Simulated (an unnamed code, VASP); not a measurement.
# Cross-check of ZrO2 between VASP and the unnamed code, part 3 of 3

One calculation is typed for both programs; each brings its own data sets. How far apart do they land? The cell is taken from a series of runs on this material, whose earlier steps may have relaxed, scaled, displaced or heated it; both programs get it as it stands.

VASP 6.6.1 and the unnamed code.

So far: Set-up; VASP: zone-centre phonons, LDA.

### Step 3. The unnamed code: zone-centre phonons, LDA

Level of this step: the unnamed code beside VASP: Kohn-Sham DFT, plane waves, LDA (unnamed code).

The unnamed code runs on its PAW soft_1 files.

The same cell, functional (in two slightly different forms) and mesh now go to the unnamed code, which takes its cutoff from its data sets.

Contents of input.yaml:

```yaml
crystal:
  lattice:
    - [3.4966340679, 0.0, 0.0]
    - [0.0, 3.4966340679, 0.0]
    - [0.0, 0.0, 4.9753097869]
  atoms:
    - { symbol: O, position: [0.0, 0.5, 0.2221358159] }
    - { symbol: O, position: [0.0, 0.5, 0.7221358159] }
    - { symbol: O, position: [0.5, 0.0, 0.2778641841] }
    - { symbol: O, position: [0.5, 0.0, 0.7778641841] }
    - { symbol: Zr, position: [0.0, 0.0, 0.0] }
    - { symbol: Zr, position: [0.5, 0.5, 0.5] }
kpoints:
  mp_grid: { grid: [8, 8, 6] }
hamiltonian:
  xc: lda
  pseudopotentials: { kind: paw, paw: { folder: soft_1 }, xc_functional: pbe }
scf:
  occupations: { method: fixed }
output:
  eigenvalues: true
phonons:
  method: dfpt
  dielectric: true
  rigid_motions: translations
```

Command:

```
$ dft run input.yaml --threads 8 --pin off --max-ram 16384MiB --backend cpu --events-out ev --progress --plain --runs-dir out
```

Numbers of over 12 decimals in the logs are rounded to 6 here.

The program printed:

```text
Engine: dft, aarch64-unknown-linux-gnu
Pseudopotentials: kind: paw
Pseudopotential: O, paw, valence charge 6, recommended cutoff 420 eV (normal), soft_1/O.paw
Pseudopotential: Zr, paw, valence charge 12, recommended cutoff 420 eV (normal), soft_1/Zr.paw
Functional definition: SPW92
  exchange = slater_x
  correlation = pw_c
Crystal: 6 atoms, lattice volume = 60.830 Å³
Basis set: ecut = 420 eV, 1197 PW (Γ), exchange–correlation on 48×48×72 points (8 copies of the dense FFT grid, shifted against one another)
Bands: 30, of which v1, the nominal top of the filled ones, is band 24 counted from 1 (23 counted from 0)
Symmetry: 16 space group operations
k-points: 196 of 384 (irreducible under 1 space group operation, time reversal used)
Non-local potential: O, projectors of the file, l = 0: 2, l = 1: 2, l = 2: 1
Non-local potential: Zr, projectors of the file, l = 0: 3, l = 1: 2, l = 2: 2, l = 3: 1
PAW form: soft (Blöchl's): semilocal exchange-correlation on the pseudo side does not see the compensation charge
PAW frozen core: O, regenerated for the run's functional, and the local potential with it (the file was generated under x = pbe(κ = 0.804, μ = 0.219515), c = pbe(β = 0.066725))
PAW frozen core: Zr, regenerated for the run's functional, and the local potential with it (the file was generated under x = pbe(κ = 0.804, μ = 0.219515), c = pbe(β = 0.066725))
PAW one-centre angular grid: O, 110 points (default); XC on 64 Gauss nodes
PAW one-centre angular grid: Zr, 590 points (default); XC on 64 Gauss nodes
Initial density: superposition of atomic densities (chi_scale 0.1, normalization cell, long waves kept (reshape's long-wave potential 0.00 eV rms))
Initial wavefunctions: pseudopotential atomic-orbital guess
Functional: x = slater, c = lda
SCF iter   1: F=—  HF=-10387.536817 eV  |F-HF|=—  |Δ(HF+E_count)|=         —  Δρ=6.20e-2  dr2=2.15e0  ethr=3.10e-3  ⟨swp⟩=4.1  Hψ=21961  notcnv=0  defer=419
preconditioner: auto → Resta (q_TF=auto, 2.623 Å⁻¹)  ε∞=4.3  [insulator: Δε(μ)=4.289 eV  Ē_g=17.350 eV  n_scr=20 (ndim 8)  ℏωp=31.6 eV  f_vac=0.000  ε∞_Penn≈4.3]
SCF iter   2: F=—  HF=-10387.215065 eV  |F-HF|=—  |Δ(HF+E_count)|=   3.22e-1  Δρ=3.43e-2  dr2=5.44e-1  ethr=3.10e-3  ⟨swp⟩=2.6  Hψ=10394  notcnv=0  defer=625
SCF iter   3: F=—  HF=-10387.111482 eV  |F-HF|=—  |Δ(HF+E_count)|=   1.04e-1  Δρ=1.37e-2  dr2=1.39e-1  ethr=1.13e-3  ⟨swp⟩=2.0  Hψ=8451  notcnv=0  defer=617
SCF iter   4: F=—  HF=-10387.080340 eV  |F-HF|=—  |Δ(HF+E_count)|=   3.11e-2  Δρ=3.29e-3  dr2=5.26e-3  ethr=2.90e-4  ⟨swp⟩=2.0  Hψ=9018  notcnv=0  defer=778
SCF iter   5: F=—  HF=-10387.081195 eV  |F-HF|=—  |Δ(HF+E_count)|=   8.56e-4  Δρ=4.20e-4  dr2=1.03e-4  ethr=1.10e-5  ⟨swp⟩=2.3  Hψ=6831  notcnv=0  defer=784
SCF iter   6: F=—  HF=-10387.081249 eV  |F-HF|=—  |Δ(HF+E_count)|=   5.38e-5  Δρ=8.49e-5  dr2=1.98e-6  ethr=2.15e-7  ⟨swp⟩=2.1  Hψ=9815  notcnv=0  defer=406
SCF iter   7: F=—  HF=-10387.081250 eV  |F-HF|=—  |Δ(HF+E_count)|=   1.16e-6  Δρ=8.72e-6  dr2=2.76e-8  ethr=4.12e-9  ⟨swp⟩=2.6  Hψ=10073  notcnv=0  defer=392
SCF iter   8: F=—  HF=-10387.081250 eV  |F-HF|=—  |Δ(HF+E_count)|=   1.43e-8  Δρ=1.01e-6  dr2=2.91e-10  ethr=5.75e-11  ⟨swp⟩=2.0  Hψ=8668  notcnv=0  defer=392
SCF iter   9: F=-10387.081250 eV  HF=-10387.081250 eV  |F-HF|=0.00e0  |Δ(HF+E_count)|=  2.18e-10  Δρ=1.05e-7  dr2=2.82e-12  ethr=1.00e-12  ⟨swp⟩=12.5  Hψ=34541  notcnv=0
SCF 1 converged in 9 iterations: F = -10387.081250 eV  dr2 = 2.82e-12
  greatest PAW one-centre occupation: 0.994 electrons in one spin orbital (limit 2), on the Zr atom at site 5 (counted from 0), in its partial waves of l = 0
DFPT response loops at Γ: preconditioner auto → none (the input reference at scf.mixing.eps_inf says where Resta's filter doesn't serve); β = 0.50; Broyden in place of MSR1
── the response to a field inside a basis, on 8×8×6 k-points: an SCF that follows is theirs, and a resumed run solves both again ──
Bands: 25, of which v1, the nominal top of the filled ones, is band 24 counted from 1 (23 counted from 0)
k-points: 30 of 384
Initial density: handed on by an earlier stage of this run
Initial wavefunctions: pseudopotential atomic-orbital guess (no wavefunctions were taken with the density)
Eigensolver: Dense (30 Hₖ)
SCF iter   1: F=—  HF=-10387.077136 eV  |F-HF|=—  |Δ(HF+E_count)|=         —  Δρ=5.43e-4  dr2=3.26e-5  ethr=1.00e-1
preconditioner: auto → Resta (q_TF=auto, 2.623 Å⁻¹)  ε∞=4.9  [insulator: Δε(μ)=4.077 eV  Ē_g=15.936 eV  n_scr=20 (ndim 8)  ℏωp=31.6 eV  f_vac=0.013  ε∞_Penn≈4.9]
SCF iter   2: F=—  HF=-10387.077126 eV  |F-HF|=—  |Δ(HF+E_count)|=   1.04e-5  Δρ=2.34e-4  dr2=9.02e-6  ethr=6.80e-8
SCF iter   3: F=—  HF=-10387.077123 eV  |F-HF|=—  |Δ(HF+E_count)|=   2.09e-6  Δρ=9.57e-5  dr2=9.84e-7  ethr=1.88e-8
SCF iter   4: F=-10387.077123 eV  HF=-10387.077123 eV  |F-HF|=6.14e-9  |Δ(HF+E_count)|=   2.65e-7  Δρ=5.02e-6  dr2=1.32e-8  ethr=2.05e-9
SCF 1 converged in 4 iterations: F = -10387.077123 eV  dr2 = 1.32e-8
DFPT response loops at Γ: mixed as the last ones told, above
SCF converged after 9 iterations
Free energy (F): -10387.081250 eV
Harris-Foulkes:  -10387.081250 eV  (|F-HF|=0.00e0)
Internal energy: -10387.081250 eV  (E = F + TS)
E sigma→0 (E₀):  -10387.081250 eV
Fermi energy:    12.720184 eV
--- Per-component energies (eV) ---
  E_band       = -74.633111
  E_kinetic    = 1322.201476
  E_local      = -2114.824780  (includes V_loc(G=0)·N_el)
  E_nonlocal   = 370.703691
  E_hartree    = 729.002943
  E_xc         = -596.791405
  E_vxc        = -737.531607  (∫ρ·V_xc dr)
  E_paw        = -6325.395522  (= ΣΔE_a)
  E_vpaw       = -373.190858  (= ΣTr[D̂ρ^β])
  E_aug_tail   = 0.003071  (compensation charges beyond the density's cutoff)
  E_ewald      = -3773.109209
  E_core_change = 1.128486  (= ΣΔE_core)
  E_smearing   = -0.000000  (= −TS)
  E_closure    = -0.000000  (closes the sum)
  Σ components = -10387.081250   (vs F -10387.081250, Δ=0.00e0)
--- Band table (eV; the first three rows and the last of 196) ---
  k-point 0: bands = [... 20 lower, 12.4297, 12.4297, 12.4630, 12.5440, 16.6003, 17.1185, 17.1531, 18.1957, ... 2 higher]
  k-point 1: bands = [... 20 lower, 11.7281, 12.1868, 12.4593, 12.4593, 16.6876, 17.2429, 17.3479, 18.0618, ... 2 higher]
  k-point 2: bands = [... 20 lower, 12.1049, 12.1049, 12.5106, 12.5106, 16.9371, 17.5333, 17.6659, 17.7222, ... 2 higher]
  k-point 195: bands = [... 20 lower, 11.3568, 11.3568, 12.6954, 12.6954, 18.0395, 18.0395, 18.0517, 18.0517, ... 2 higher]
--- Phonons (Γ-DFPT): 5 representative perturbations + reference, on 196 of 384 k-points (Σ response iterations 16) ---
  k mesh reduced under 1 symmetry operation, with k and −k counted as one. Each operation leaves every solved perturbation unchanged. A smaller set is not considered because the run solves the response to a homogeneous field
  ASR residual: 3.424e-5 → 0.000e0 eV/Å²; symmetrization residual: 1.474e-5 eV/Å²
  ASR residual per site (eV/Å²): 2.98e-5 2.98e-5 2.98e-5 2.98e-5 3.42e-5 3.42e-5
  Γ frequencies (cm⁻¹): 0.00 0.00 0.00 164.10 164.10 207.04 235.71 235.71 351.81 365.48 447.85 447.85 537.88 537.88 634.71 676.82 676.82 720.66
  ε∞ (high-frequency dielectric tensor):
        5.756156     0.000000     0.000000
        0.000000     5.756156     0.000000
        0.000000     0.000000     5.490762
  ε⁰ (static dielectric tensor: ions relaxed, cell fixed):
       30.788556    -0.000000     0.000000
       -0.000000    30.788556    -0.000000
        0.000000    -0.000000    21.716757
  ε⁰ − ε∞ (ionic part):
       25.032399    -0.000000     0.000000
       -0.000000    25.032399    -0.000000
        0.000000    -0.000000    16.225996
  softest optical mode at Γ: 164.10 cm⁻¹; the repairs (sum rule, projections) moved no ω² at Γ by more than (2.24 cm⁻¹)²
  Born effective charges Z* (e; rows j = field, columns β = displacement):
    site 0:
        -2.41618    0.00000    0.00000
         0.00000   -3.33488    0.00000
         0.00000    0.00000   -2.71135
    site 1:
        -3.33488   -0.00000   -0.00000
         0.00000   -2.41618    0.00000
        -0.00000   -0.00000   -2.71135
    site 2:
        -2.41618    0.00000    0.00000
         0.00000   -3.33488    0.00000
        -0.00000    0.00000   -2.71135
    site 3:
        -3.33488   -0.00000   -0.00000
         0.00000   -2.41618   -0.00000
         0.00000    0.00000   -2.71135
    site 4:
         5.75106   -0.00000    0.00000
        -0.00000    5.75106    0.00000
         0.00000    0.00000    5.42269
    site 5:
[...]
Z* charge neutrality: 1.681e-3 e pre-enforcement
  solved inside a basis spanned on kpoints, on 8×8×6 k-points, its susceptibility summed on 12×12×8: ε∞ is read to err by 1.5e-2, Z* by 1.9e-2 e (field_mesh: kpoints solves on kpoints); Z* is corrected for what the basis lacks
  optical modes at Γ without the LO–TO term, one row a degenerate level:
      ω (cm⁻¹)  modes    IR ((D/Å)²/amu)
[...]
optical modes at Γ + LO–TO along q̂ = [1.0000, 0.0000, 0.0000]:
      ω (cm⁻¹)  modes    IR ((D/Å)²/amu)
[...]
optical modes at Γ + LO–TO along q̂ = [0.0000, 1.0000, 0.0000]:
      ω (cm⁻¹)  modes    IR ((D/Å)²/amu)
[...]
optical modes at Γ + LO–TO along q̂ = [0.0000, 0.0000, 1.0000]:
      ω (cm⁻¹)  modes    IR ((D/Å)²/amu)
[...]
235.71      2            59.4270
        365.48      1             0.0000
        447.85      2            71.8550
        537.88      2             0.0000
        634.71      1             0.0000
        676.82      2             0.0000
        699.66      1            57.2771
        720.66      1             0.0000
```

Run time: 49 s. Hardware: 8 threads of Arm Neoverse V1, shared host; peak memory 1.7 GiB.

### Step 4. Comparison

Known differences besides the potentials themselves: fixed occupations in the unnamed code, narrow Gaussian smearing in VASP; VASP's response is taken on the typed mesh, the unnamed code refines its own for the field response alone; the cutoff is 420 eV in the unnamed code and 600 eV in VASP; VASP's log shows a relativistic correction to its local exchange, the unnamed code's none. Total energies have different zeros and are not compared.

Compared:

| quantity | unnamed code | VASP | difference |
| --- | --- | --- | --- |
| ε∞ xx | 5.76 | 5.76 | -0.14 % |
| ε∞ yy | 5.76 | 5.76 | -0.14 % |
| ε∞ zz | 5.49 | 5.50 | -0.11 % |
| Born charge of O1 (mean of the diagonal) (e) | -2.82 | -2.82 | 0.00 |
| Born charge of Zr5 (mean of the diagonal) (e) | 5.64 | 5.64 | 0.00 |
| optical mode 1 to 2 (cm⁻¹) | 164.1 | 166.5 | -1.42 % |
| optical mode 3 (cm⁻¹) | 207.0 | 214.8 | -3.62 % |
| optical mode 4 to 5 (cm⁻¹) | 235.7 | 238.2 | -1.04 % |
| optical mode 6 (cm⁻¹) | 351.8 | 357.6 | -1.63 % |
| optical mode 7 (cm⁻¹) | 365.5 | 367.0 | -0.42 % |
| optical mode 8 to 9 (cm⁻¹) | 447.9 | 455.6 | -1.70 % |
| optical mode 10 to 11 (cm⁻¹) | 537.9 | 540.0 | -0.38 % |
| optical mode 12 (cm⁻¹) | 634.7 | 637.8 | -0.48 % |
| optical mode 13 to 14 (cm⁻¹) | 676.8 | 682.2 | -0.80 % |
| optical mode 15 (cm⁻¹) | 720.7 | 722.4 | -0.25 % |

Modes are paired by rising frequency, not by their patterns, so a pair may set unlike modes beside each other; they are those without the splitting of longitudinal modes.

### Step 5. Summary of results

- r.m.s. difference of the optical zone-centre modes, each program's sorted by frequency (zone-centre phonons, LDA): 4.6 cm⁻¹
- difference in optical mode 3 (zone-centre phonons, LDA): -3.6 %

In words: The r.m.s. difference of the optical zone-centre modes, each program's sorted by frequency is 4.6 cm⁻¹ (zone-centre phonons, LDA). Among the rows given in per cent, the largest difference of the zone-centre phonons, LDA pair is in optical mode 3, -3.6 %. How closely two codes agree says nothing of how well the functional describes the real material.

[Lines on the potential files, build, host, timing and source positions are cut from VASP's logs without a mark.]

[Logs are printed without paths, hosts, clocks, repeated set-up lines and the standing remarks that a program may print on its own settings, such as how far it seeks lower states.]

[Hosts, paths, dates, database ids (printed as entryN), source tags and the programs' standing remarks are cut or masked in the printed files.]

[VASP runs that did not converge can be left out without a line of their own.]
